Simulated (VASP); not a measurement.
Shape and ions are relaxed at each volume.

Data:

```cif
data_O2Zn2
_chemical_formula_sum 'Zn2 O2'
_space_group_name_H-M_alt 'P63mc'
_space_group_IT_number 186
_space_group_name_Hall 'P 6c -2c'
_cell_length_a 3.27554
_cell_length_b 3.27554
_cell_length_c 5.28242
_cell_angle_alpha 90.000
_cell_angle_beta 90.000
_cell_angle_gamma 120.000
loop_
_atom_site_label
_atom_site_type_symbol
_atom_site_symmetry_multiplicity
_atom_site_Wyckoff_symbol
_atom_site_fract_x
_atom_site_fract_y
_atom_site_fract_z
_atom_site_occupancy
Zn1 Zn 2 b 0.33333 0.66667 0.00135 1
O1 O 2 b 0.33333 0.66667 0.38065 1
```

Computed with PBE GGA with D3 dispersion (zero damping), VASP's PBE PAW potentials (set 64) (plane waves; VASP 6.6.1). Settings: 520 eV cut-off, 8×8×4 Γ-centred mesh, Gaussian smearing of 0.050 eV, potentials Zn O.

### Question
Give the energy at these volumes per atom, relative to the lowest: 11.51, 11.88, 12.25, 12.61, 12.98 Å³.

### Answer
21.4, 5.4, 0.0, 3.7, 15.1 meV/atom. A third-order Birch-Murnaghan fit gives B0 = 130 GPa and B0′ = 4.3.

Measured: bulk modulus 143 GPa (computed value off by -8.9 %), as given by Cormac Toher et al., Physical Review Materials (2017), arXiv:1611.05714. The calculation is for a static lattice, while the measured bulk modulus holds thermal and zero-point effects, which are part of the difference.

The compound is ZnO in the wurtzite structure. It was relaxed first.
